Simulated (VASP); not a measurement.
Wanted: the native input for a VASP 6.6.1 run.

```yaml
Task: relaxation of cell and atoms
Functional: PBEsol
Potentials_or_basis: VASP PAW PBE potentials, release 64 (Os, Ir)
Cutoff: 600 eV
k_mesh: 7 × 7 × 7
Occupations: fermi-dirac, width 0.05 eV
Spin: no spin polarisation
Target_pressure: 10 GPa
Dipole_correction: no
Further_INCAR_settings: ALGO = Normal; EDIFF = 1e-07; IBRION = 2; EDIFFG = -0.01; NSW = 80; ISIF = 3
```

The structure of Ir3Os lies in POSCAR:

```
Ir3Os
1.0
    3.8480740000      0.0000000000      0.0000000000
    0.0000000000      3.8480740000      0.0000000000
    0.0000000000      0.0000000000      3.8480740000
Os Ir
1 3
Direct
    0.0000000000      0.0000000000      0.0000000000
    0.0000000000      0.5000000000      0.5000000000
    0.5000000000      0.5000000000      0.0000000000
    0.5000000000      0.0000000000      0.5000000000
```

One way to write it, as run:

INCAR

```
SYSTEM = Ir3Os
ALGO = Normal ; EDIFF = 1E-7
EDIFFG = -0.01 ; ENCUT = 600
GGA = PS ; IBRION = 2
ISIF = 3 ; ISMEAR = -1
LASPH = .True. ; LCHARG = .False.
LREAL = .False. ; LWAVE = .False.
NELM = 60 ; NSW = 80
PREC = Accurate ; PSTRESS = 100.0
SIGMA = 0.05
```

KPOINTS

```
k-points
0
Gamma
  7 7 7
  0 0 0
```

Potentials or basis: VASP PAW PBE potentials, release 64 (Os, Ir).

Run with:

```bash
$ cat potpaw_PBE.64/Os/POTCAR potpaw_PBE.64/Ir/POTCAR > POTCAR
$ mpirun -np 1 vasp_std > vasp.out
```

Results of the run:

- Relaxed volume: 13.72 Å³/atom
- Relaxed cell: a = 3.800 Å, b = 3.800 Å, c = 3.800 Å, α = 90.00°, β = 90.00°, γ = 90.00°
- Space group after relaxing (to 0.1 Å): Pm-3m (No. 221)
- Energy change on relaxing (the run minimises the enthalpy): +6.6 meV/atom
- Ionic steps: 5
- Pressure after relaxing: 10.0 GPa
- Band gap on the k mesh: zero (an odd number of electrons rules out a gap without spin polarisation)

Caveat: the cell is relaxed towards a set pressure, so the run minimises the enthalpy, not the energy; the PAW data sets were made with another functional, which shifts forces and pressure a little; spin-orbit coupling is left out, which moves the levels of the heavy elements.

It took 57 s on 1 thread of Intel(R) Xeon(R) 6975P-C (Granite Rapids), on a shared host, peak memory 0.2 GiB.
